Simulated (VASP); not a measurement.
# Energy against moment in Al2Cu (Khatyrkite), part 2 of 3

What does it cost to change the moment of Al2Cu (Khatyrkite)? The start is a cell from a database of measured crystal structures.

VASP 6.6.1, plane waves and PAW; the level of theory is named at each step.

So far. Step 3 (Fixed spin moment, fixed moment 0): Energy at zero smearing: -27.19759 eV. Step 3 (Fixed spin moment, fixed moment 0): The run ends at a pressure of -6.25 GPa, with forces up to 0.099 eV/Å.

## Step 4: Fixed spin moment, fixed moment 0.34

This step: LDA, spin-polarised, total moment fixed; plane waves and PAW (Cu, Al) (VASP 6.6.1).

Input file INCAR:

```
SYSTEM = Al2Cu
PREC = Accurate
ENCUT = 360
EDIFF = 1E-06
NELM = 150
ISMEAR = 0
SIGMA = 0.1
LREAL = .FALSE.
ALGO = Normal
GGA = CA
NBANDS = 26
ISPIN = 2
MAGMOM = 0.17 0.17 0 0 0 0
LASPH = .TRUE.
LMAXMIX = 4
LORBIT = 11
LWAVE = .FALSE.
LCHARG = .FALSE.
AMIX = 0.2
BMIX = 1E-04
AMIX_MAG = 0.8
BMIX_MAG = 1E-04
NUPDOWN = 0.34
```

Input file POSCAR:

```
Al2Cu
1.0
   -3.0335000000      3.0335000000      2.4385000000
    3.0335000000     -3.0335000000      2.4385000000
    3.0335000000      3.0335000000     -2.4385000000
Cu Al
2 4
Direct
    0.2500000000      0.2500000000      0.0000000000
    0.7500000000      0.7500000000      0.0000000000
    0.3419000000      0.1581000000      0.5000000000
    0.8419000000      0.3419000000      0.1838000000
    0.6581000000      0.8419000000      0.5000000000
    0.1581000000      0.6581000000      0.8162000000
```

Input file KPOINTS:

```
Automatic mesh
0
Gamma
7 7 7
0 0 0
```

The projector-augmented-wave data sets are Cu and Al (LDA family, release 64).

Started as:

```
mpirun -np 1 vasp_std
```

Output:

```text
[... set-up lines as in an earlier step ...]
 entering main loop
       N       E                     dE             d eps       ncg     rms          rms(c)
DAV:   1     0.159035214945E+03    0.15904E+03   -0.10483E+04  4168   0.109E+03
DAV:   2    -0.224230346148E+02   -0.18146E+03   -0.16872E+03  4192   0.251E+02
DAV:   3    -0.315106003743E+02   -0.90876E+01   -0.86322E+01  5410   0.768E+01
DAV:   4    -0.317645287550E+02   -0.25393E+00   -0.25266E+00  6242   0.109E+01
DAV:   5    -0.317683456349E+02   -0.38169E-02   -0.38160E-02  5776   0.132E+00    0.211E+01
DAV:   6    -0.288520501771E+02    0.29163E+01   -0.38532E+01  5636   0.156E+02    0.727E+00
DAV:   7    -0.274263627207E+02    0.14257E+01   -0.46757E+00  5944   0.517E+01    0.239E+00
DAV:   8    -0.274881533447E+02   -0.61791E-01   -0.28352E+00  6366   0.393E+01    0.474E+00
DAV:   9    -0.271641436424E+02    0.32401E+00   -0.10815E+00  5758   0.275E+01    0.563E-01
DAV:  10    -0.271625353688E+02    0.16083E-02   -0.54071E-02  6552   0.390E+00    0.427E-01
DAV:  11    -0.271584219684E+02    0.41134E-02   -0.80692E-03  6548   0.219E+00    0.107E-01
DAV:  12    -0.271581521985E+02    0.26977E-03   -0.11294E-03  6616   0.291E-01    0.437E-02
DAV:  13    -0.271582187924E+02   -0.66594E-04   -0.28052E-04  6400   0.443E-01    0.658E-02
DAV:  14    -0.271581523856E+02    0.66407E-04   -0.10506E-04  6062   0.255E-01    0.329E-02
DAV:  15    -0.271581338813E+02    0.18504E-04   -0.53823E-05  6466   0.171E-01    0.736E-03
DAV:  16    -0.271581339677E+02   -0.86358E-07   -0.51187E-06  4986   0.233E-02
   1 F= -.27158134E+02 E0= -.27152010E+02  d E =-.122480E-01  mag=     0.3400
```

The job ended after 1.8 min (1 MPI rank of AMD EPYC 7R43, shared host; peak memory 0.18 GiB).

Parts of OUTCAR (step 4):

```text
 Found     40 irreducible k-points:

   NELECT =      34.0000    total number of electrons

 E-fermi :   7.5457

 spin component 1
 k-point     1 :       0.0000    0.0000    0.0000
  band No.  band energies     occupation
    ...
     16       6.5412      1.00000
     17       6.5412      1.00000
     18       6.8809      1.00000
     19       7.2334      1.00000
     20       7.7756      0.99431
     21       9.0834      0.00000
     22       9.0834      0.00000
     23       9.3145      0.00000
     24      12.8907      0.00000
     25      12.8907      0.00000
    ...

 k-point     2 :       0.1429    0.0000    0.0000
  band No.  band energies     occupation
    ...
     15       5.8860      1.00000
     16       6.0564      1.00000
     17       6.5464      1.00000
     18       6.8053      1.00000
     19       7.5035      1.00000
     20       8.9190      0.00000
     21       9.9052      0.00000
     22       9.9948      0.00000
     23      10.9903      0.00000
     24      11.4476      0.00000
    ...

 k-point     3 :       0.2857    0.0000    0.0000
  band No.  band energies     occupation
    ...
     14       5.0099      1.00000
     15       5.0916      1.00000
     16       5.4502      1.00000
     17       7.1012      1.00000
     18       7.9184      0.69547
     19       8.8091      0.00000
     20       9.9490      0.00000
     21      10.2622      0.00000
     22      11.8981      0.00000
     23      11.9264      0.00000
    ...

 k-point     4 :       0.4286   -0.0000    0.0000
  band No.  band energies     occupation
    ...
     13       4.5506      1.00000
     14       4.6864      1.00000
     15       5.0464      1.00000
     16       5.1452      1.00000
     17       7.5992      1.00000
     18       8.1949      0.00034
     19      10.6419      0.00000
     20      10.9472      0.00000
     21      11.3136      0.00000
     22      12.8684      0.00000
    ...

  Total       -3.5501480     -3.5501480     -3.2827010      0.0000000      0.0000000      0.0000000
  in kB      -63.3703776    -63.3703776    -58.5964301      0.0000000      0.0000000      0.0000000
  external PRESSURE =     -61.7790618 kB  Pullay stress =       0.0000000 kB

 POSITION                                       TOTAL-FORCE (eV/Angst)
 -----------------------------------------------------------------------------------
      0.00000      0.00000      1.21925        -0.000000     -0.000000     -0.000000
      0.00000      0.00000      3.65775        -0.000000      0.000000     -0.000000
      0.95919      2.07431      0.00000         0.061181     -0.061181      0.000000
     -0.95919      2.07431      2.43850        -0.061181     -0.061181     -0.000000
      2.07431      0.95919      2.43850        -0.061181      0.061181      0.000000
      3.99269      0.95919     -0.00000         0.061181      0.061181     -0.000000
 -----------------------------------------------------------------------------------
    total drift:                               -0.000000     -0.000000     -0.000000

  FREE ENERGIE OF THE ION-ELECTRON SYSTEM (eV)
  ---------------------------------------------------
  free  energy   TOTEN  =       -27.1581339677 eV

  energy  without entropy=      -27.1458859226  energy(sigma->0) =      -27.15200995

 total charge
# of ion       s       p       d       tot
------------------------------------------
    1        0.501   0.515   9.127  10.143
    2        0.501   0.515   9.127  10.143
    3        0.432   0.342   0.000   0.773
    4        0.432   0.342   0.000   0.773
    5        0.432   0.342   0.000   0.773
    6        0.432   0.342   0.000   0.773
--------------------------------------------------
tot          2.728   2.397  18.254  23.380

 magnetization (x)
# of ion       s       p       d       tot
------------------------------------------
    1        0.004   0.014   0.018   0.036
    2        0.004   0.014   0.018   0.036
    3        0.006   0.010   0.000   0.016
    4        0.006   0.010   0.000   0.016
    5        0.006   0.010   0.000   0.016
    6        0.006   0.010   0.000   0.016
--------------------------------------------------
tot          0.031   0.070   0.036   0.136

[... 9 parts as in an earlier step ...]

[... 9 further parts left out ...]
```

Numbers from this step:

```
electronic cycles                                 : 16
free energy (TOTEN)                               : -27.16 eV
energy at zero smearing                           : -27.15 eV
moment of the cell, from the last line of the log : 0.34 μB
```

Spin moment in the PAW sphere by atom:

```
atom  spin moment in the PAW sphere (μB)
 Cu1                              0.0360
 Cu2                              0.0360
 Al3                              0.0160
 Al4                              0.0160
 Al5                              0.0160
 Al6                              0.0160
```

Force by atom:

```
atom  x (eV/Å)  y (eV/Å)  z (eV/Å)    size
 Cu1    0.0000    0.0000    0.0000  0.0000
 Cu2    0.0000    0.0000    0.0000  0.0000
 Al3    0.0612   -0.0612    0.0000  0.0865
 Al4   -0.0612   -0.0612    0.0000  0.0865
 Al5   -0.0612    0.0612    0.0000  0.0865
 Al6    0.0612    0.0612    0.0000  0.0865
```

Energy at zero smearing: -27.15201 eV.

The run ends at a pressure of -6.18 GPa, with forces up to 0.087 eV/Å.

## Step 5: Fixed spin moment, fixed moment 0.69

Changes to INCAR since step 4:

```diff
@@ -12,3 +12,3 @@
 ISPIN = 2
-MAGMOM = 0.17 0.17 0 0 0 0
+MAGMOM = 0.34 0.34 0 0 0 0
 LASPH = .TRUE.
@@ -22,2 +22,2 @@
 BMIX_MAG = 1E-04
-NUPDOWN = 0.34
+NUPDOWN = 0.69
```

POSCAR is that of step 4.

KPOINTS is that of step 4.

Started as:

```
mpirun -np 1 vasp_std
```

Output:

```text
[... set-up lines as in an earlier step ...]
 entering main loop
       N       E                     dE             d eps       ncg     rms          rms(c)
DAV:   1     0.159055414664E+03    0.15906E+03   -0.10482E+04  4168   0.109E+03
DAV:   2    -0.223334967018E+02   -0.18139E+03   -0.16870E+03  4192   0.251E+02
DAV:   3    -0.314540877090E+02   -0.91206E+01   -0.86477E+01  5418   0.769E+01
DAV:   5    -0.317127048714E+02   -0.37048E-02   -0.37036E-02  5776   0.131E+00    0.212E+01
[...]
DAV:  14    -0.270705022542E+02    0.13764E-03   -0.31895E-04  6442   0.425E-01    0.340E-02
DAV:  15    -0.270704856024E+02    0.16652E-04   -0.63047E-05  6598   0.167E-01    0.114E-02
DAV:  16    -0.270704853739E+02    0.22850E-06   -0.46956E-06  5144   0.149E-02
   1 F= -.27070485E+02 E0= -.27062784E+02  d E =-.154037E-01  mag=     0.6900
```

Run time: 1.9 min. Hardware: 1 MPI rank; peak memory 0.17 GiB.

Parts of OUTCAR (step 5):

```text
  Total       -3.2898947     -3.2898947     -3.6654050      0.0000000     -0.0000000      0.0000000
  in kB      -58.7248391    -58.7248391    -65.4277216      0.0000000     -0.0000000      0.0000000
  external PRESSURE =     -60.9591332 kB  Pullay stress =       0.0000000 kB

 POSITION                                       TOTAL-FORCE (eV/Angst)
 -----------------------------------------------------------------------------------
      0.00000      0.00000      1.21925        -0.000000     -0.000000     -0.000000
      0.00000      0.00000      3.65775        -0.000000     -0.000000     -0.000000
      0.95919      2.07431      0.00000         0.071883     -0.071883     -0.000000
     -0.95919      2.07431      2.43850        -0.071883     -0.071883     -0.000000
      2.07431      0.95919      2.43850        -0.071883      0.071883     -0.000000
      3.99269      0.95919     -0.00000         0.071883      0.071883      0.000000
 -----------------------------------------------------------------------------------
    total drift:                               -0.000000     -0.000000     -0.000000

  FREE ENERGIE OF THE ION-ELECTRON SYSTEM (eV)
  ---------------------------------------------------
  free  energy   TOTEN  =       -27.0704853739 eV

  energy  without entropy=      -27.0550816556  energy(sigma->0) =      -27.06278351

 magnetization (x)
# of ion       s       p       d       tot
------------------------------------------
    1        0.007   0.027   0.035   0.070
    2        0.007   0.027   0.035   0.070
    3        0.013   0.022   0.000   0.034
    4        0.013   0.022   0.000   0.034
    5        0.013   0.022   0.000   0.034
    6        0.013   0.022   0.000   0.034
--------------------------------------------------
tot          0.064   0.141   0.071   0.276

[... 2 parts as in an earlier step ...]

[... 1 further part left out ...]
[key lines of the parts left out:]
E-fermi :   7.4595
```

Spin moment in the PAW sphere by atom:

```
atom  spin moment in the PAW sphere (μB)
 Cu1                              0.0700
 Cu2                              0.0700
 Al3                              0.0340
 Al4                              0.0340
 Al5                              0.0340
 Al6                              0.0340
```

Energy at zero smearing: -27.06278 eV.

The run ends at a pressure of -6.10 GPa, with forces up to 0.10 eV/Å.

## Step 6: Fixed spin moment, fixed moment 1.03

Changes to INCAR since step 5:

```diff
@@ -12,3 +12,3 @@
 ISPIN = 2
-MAGMOM = 0.34 0.34 0 0 0 0
+MAGMOM = 0.52 0.52 0 0 0 0
 LASPH = .TRUE.
@@ -22,2 +22,2 @@
 BMIX_MAG = 1E-04
-NUPDOWN = 0.69
+NUPDOWN = 1.03
```

POSCAR is that of step 5.

KPOINTS is that of step 5.

Started as:

```
mpirun -np 1 vasp_std
```

Output:

```text
[... set-up lines as in an earlier step ...]
 entering main loop
       N       E                     dE             d eps       ncg     rms          rms(c)
DAV:   1     0.159087454011E+03    0.15909E+03   -0.10482E+04  4168   0.109E+03
DAV:   2    -0.222055026743E+02   -0.18129E+03   -0.16864E+03  4192   0.251E+02
DAV:   3    -0.313462909274E+02   -0.91408E+01   -0.86549E+01  5420   0.769E+01
DAV:   4    -0.316030344623E+02   -0.25674E+00   -0.25565E+00  6250   0.110E+01
[...]
DAV:  15    -0.269559174296E+02    0.28046E-04   -0.60313E-05  6482   0.181E-01    0.146E-02
DAV:  16    -0.269559150834E+02    0.23462E-05   -0.97992E-06  6374   0.531E-02    0.641E-03
DAV:  17    -0.269559150539E+02    0.29531E-07   -0.77481E-07  2570   0.278E-02
   1 F= -.26955915E+02 E0= -.26949964E+02  d E =-.119023E-01  mag=     1.0300
```

Wall time 1.9 min (1 MPI rank); peak memory 0.17 GiB.

From OUTCAR (step 6):

```text
  Total       -3.1472635     -3.1472635     -4.0215714      0.0000000     -0.0000000      0.0000000
  in kB      -56.1788620    -56.1788620    -71.7853152      0.0000000     -0.0000000      0.0000000
  external PRESSURE =     -61.3810131 kB  Pullay stress =       0.0000000 kB

 POSITION                                       TOTAL-FORCE (eV/Angst)
 -----------------------------------------------------------------------------------
      0.00000      0.00000      1.21925         0.000000      0.000000     -0.000000
      0.00000      0.00000      3.65775         0.000000      0.000000     -0.000000
      0.95919      2.07431      0.00000         0.109077     -0.109077      0.000000
     -0.95919      2.07431      2.43850        -0.109077     -0.109077     -0.000000
      2.07431      0.95919      2.43850        -0.109077      0.109077     -0.000000
      3.99269      0.95919     -0.00000         0.109077      0.109077      0.000000
 -----------------------------------------------------------------------------------
    total drift:                               -0.000000     -0.000000     -0.000000

  FREE ENERGIE OF THE ION-ELECTRON SYSTEM (eV)
  ---------------------------------------------------
  free  energy   TOTEN  =       -26.9559150539 eV

  energy  without entropy=      -26.9440127452  energy(sigma->0) =      -26.94996390

 magnetization (x)
# of ion       s       p       d       tot
------------------------------------------
    1        0.010   0.038   0.054   0.102
    2        0.010   0.038   0.054   0.102
    3        0.019   0.032   0.000   0.052
    4        0.019   0.032   0.000   0.052
    5        0.019   0.032   0.000   0.052
    6        0.019   0.032   0.000   0.052
--------------------------------------------------
tot          0.098   0.206   0.108   0.412

[... 2 parts as in an earlier step ...]

[... 1 further part left out ...]
[key lines of the parts left out:]
E-fermi :   7.3626
```

Energy at zero smearing: -26.94996 eV.

The run ends at a pressure of -6.14 GPa, with forces up to 0.15 eV/Å.

## Step 7: Fixed spin moment, fixed moment 1.37

Changes to INCAR since step 6:

```diff
@@ -12,3 +12,3 @@
 ISPIN = 2
-MAGMOM = 0.52 0.52 0 0 0 0
+MAGMOM = 0.69 0.69 0 0 0 0
 LASPH = .TRUE.
@@ -22,2 +22,2 @@
 BMIX_MAG = 1E-04
-NUPDOWN = 1.03
+NUPDOWN = 1.37
```

POSCAR is that of step 6.

KPOINTS is that of step 6.

Started as:

```
mpirun -np 1 vasp_std
```

Output:

```text
[... set-up lines as in an earlier step ...]
 entering main loop
       N       E                     dE             d eps       ncg     rms          rms(c)
DAV:   1     0.159144836521E+03    0.15914E+03   -0.10481E+04  4168   0.109E+03
DAV:   2    -0.220333868823E+02   -0.18118E+03   -0.16861E+03  4190   0.251E+02
DAV:   3    -0.311913007544E+02   -0.91579E+01   -0.86673E+01  5400   0.768E+01
DAV:   4    -0.314493661645E+02   -0.25807E+00   -0.25693E+00  6208   0.111E+01
[...]
DAV:  15    -0.268030360836E+02    0.28044E-04   -0.27208E-05  5872   0.141E-01    0.222E-02
DAV:  16    -0.268030254476E+02    0.10636E-04   -0.36821E-05  6396   0.147E-01    0.496E-03
DAV:  17    -0.268030256780E+02   -0.23045E-06   -0.35309E-06  3842   0.179E-02
   1 F= -.26803026E+02 E0= -.26797044E+02  d E =-.119636E-01  mag=     1.3700
```

Run time: 2.1 min. Hardware: 1 MPI rank; peak memory 0.17 GiB.

Parts of OUTCAR (step 7):

```text
  Total       -3.1223077     -3.1223077     -3.5878408      0.0000000     -0.0000000      0.0000000
  in kB      -55.7333995    -55.7333995    -64.0431964      0.0000000     -0.0000000      0.0000000
  external PRESSURE =     -58.5033318 kB  Pullay stress =       0.0000000 kB

 POSITION                                       TOTAL-FORCE (eV/Angst)
 -----------------------------------------------------------------------------------
      0.00000      0.00000      1.21925         0.000000     -0.000000      0.000000
      0.00000      0.00000      3.65775         0.000000     -0.000000      0.000000
      0.95919      2.07431      0.00000         0.114855     -0.114855      0.000000
     -0.95919      2.07431      2.43850        -0.114855     -0.114855      0.000000
      2.07431      0.95919      2.43850        -0.114855      0.114855      0.000000
      3.99269      0.95919     -0.00000         0.114855      0.114855     -0.000000
 -----------------------------------------------------------------------------------
    total drift:                               -0.000000     -0.000000     -0.000000

  FREE ENERGIE OF THE ION-ELECTRON SYSTEM (eV)
  ---------------------------------------------------
  free  energy   TOTEN  =       -26.8030256780 eV

  energy  without entropy=      -26.7910620557  energy(sigma->0) =      -26.79704387

 magnetization (x)
# of ion       s       p       d       tot
------------------------------------------
    1        0.014   0.049   0.073   0.136
    2        0.014   0.049   0.073   0.136
    3        0.025   0.044   0.000   0.069
    4        0.025   0.044   0.000   0.069
    5        0.025   0.044   0.000   0.069
    6        0.025   0.044   0.000   0.069
--------------------------------------------------
tot          0.128   0.274   0.145   0.547

[... 2 parts as in an earlier step ...]

[... 1 further part left out ...]
[key lines of the parts left out:]
E-fermi :   7.2205
```

Energy at zero smearing: -26.79704 eV.

The run ends at a pressure of -5.85 GPa, with forces up to 0.16 eV/Å.

## Step 8: Fixed spin moment, fixed moment 1.71

Changes to INCAR since step 7:

```diff
@@ -12,3 +12,3 @@
 ISPIN = 2
-MAGMOM = 0.69 0.69 0 0 0 0
+MAGMOM = 0.86 0.86 0 0 0 0
 LASPH = .TRUE.
@@ -22,2 +22,2 @@
 BMIX_MAG = 1E-04
-NUPDOWN = 1.37
+NUPDOWN = 1.71
```

POSCAR is that of step 7.

KPOINTS is that of step 7.

Started as:

```
mpirun -np 1 vasp_std
```

Output:

```text
[... set-up lines as in an earlier step ...]
 entering main loop
       N       E                     dE             d eps       ncg     rms          rms(c)
DAV:   1     0.159232619500E+03    0.15923E+03   -0.10480E+04  4168   0.109E+03
DAV:   2    -0.218064937369E+02   -0.18104E+03   -0.16857E+03  4188   0.251E+02
DAV:   3    -0.309862579257E+02   -0.91798E+01   -0.86981E+01  5386   0.768E+01
DAV:   4    -0.312455766773E+02   -0.25932E+00   -0.25810E+00  6192   0.111E+01
[...]
DAV:  15    -0.266066516513E+02    0.87510E-05   -0.99888E-06  6210   0.800E-02    0.118E-02
DAV:  16    -0.266066486156E+02    0.30357E-05   -0.84814E-06  6400   0.669E-02    0.252E-03
DAV:  17    -0.266066486716E+02   -0.56035E-07   -0.74972E-07  2524   0.592E-03
   1 F= -.26606649E+02 E0= -.26601480E+02  d E =-.103383E-01  mag=     1.7100
```

Run time: 1.9 min. Hardware: 1 MPI rank; peak memory 0.17 GiB.

OUTCAR, selected parts (step 8):

```text
  Total       -3.0765964     -3.0765964     -3.1422784      0.0000000     -0.0000000      0.0000000
  in kB      -54.9174496    -54.9174496    -56.0898782      0.0000000     -0.0000000      0.0000000
  external PRESSURE =     -55.3082591 kB  Pullay stress =       0.0000000 kB

 POSITION                                       TOTAL-FORCE (eV/Angst)
 -----------------------------------------------------------------------------------
      0.00000      0.00000      1.21925         0.000000     -0.000000     -0.000000
      0.00000      0.00000      3.65775        -0.000000      0.000000     -0.000000
      0.95919      2.07431      0.00000         0.112413     -0.112413     -0.000000
     -0.95919      2.07431      2.43850        -0.112413     -0.112413     -0.000000
      2.07431      0.95919      2.43850        -0.112413      0.112413     -0.000000
      3.99269      0.95919     -0.00000         0.112413      0.112413      0.000000
 -----------------------------------------------------------------------------------
    total drift:                               -0.000000     -0.000000     -0.000000

  FREE ENERGIE OF THE ION-ELECTRON SYSTEM (eV)
  ---------------------------------------------------
  free  energy   TOTEN  =       -26.6066486716 eV

  energy  without entropy=      -26.5963103566  energy(sigma->0) =      -26.60147951

 magnetization (x)
# of ion       s       p       d       tot
------------------------------------------
    1        0.017   0.060   0.090   0.167
    2        0.017   0.060   0.090   0.167
    3        0.031   0.055   0.000   0.086
    4        0.031   0.055   0.000   0.086
    5        0.031   0.055   0.000   0.086
    6        0.031   0.055   0.000   0.086
--------------------------------------------------
tot          0.158   0.342   0.180   0.679

[... 2 parts as in an earlier step ...]

[... 1 further part left out ...]
[key lines of the parts left out:]
E-fermi :   7.1303
```

Energy at zero smearing: -26.60148 eV.

The run ends at a pressure of -5.53 GPa, with forces up to 0.16 eV/Å.

(Part 2 of 3 ends here.)

[Lines on the potential files, build, host, timing and source positions are cut from VASP's logs without a mark.]

[Logs are printed without paths, hosts, clocks, repeated set-up lines and the standing remarks that a program may print on its own settings, such as how far it seeks lower states.]

[Hosts, paths, dates, database ids (printed as entryN), source tags and the programs' standing remarks are cut or masked in the printed files.]

[Runs that stopped without an error message from VASP are left out.]

[In band tables of VASP the shares of atoms and orbitals are scaled to a sum of 1 inside the atoms' spheres.]
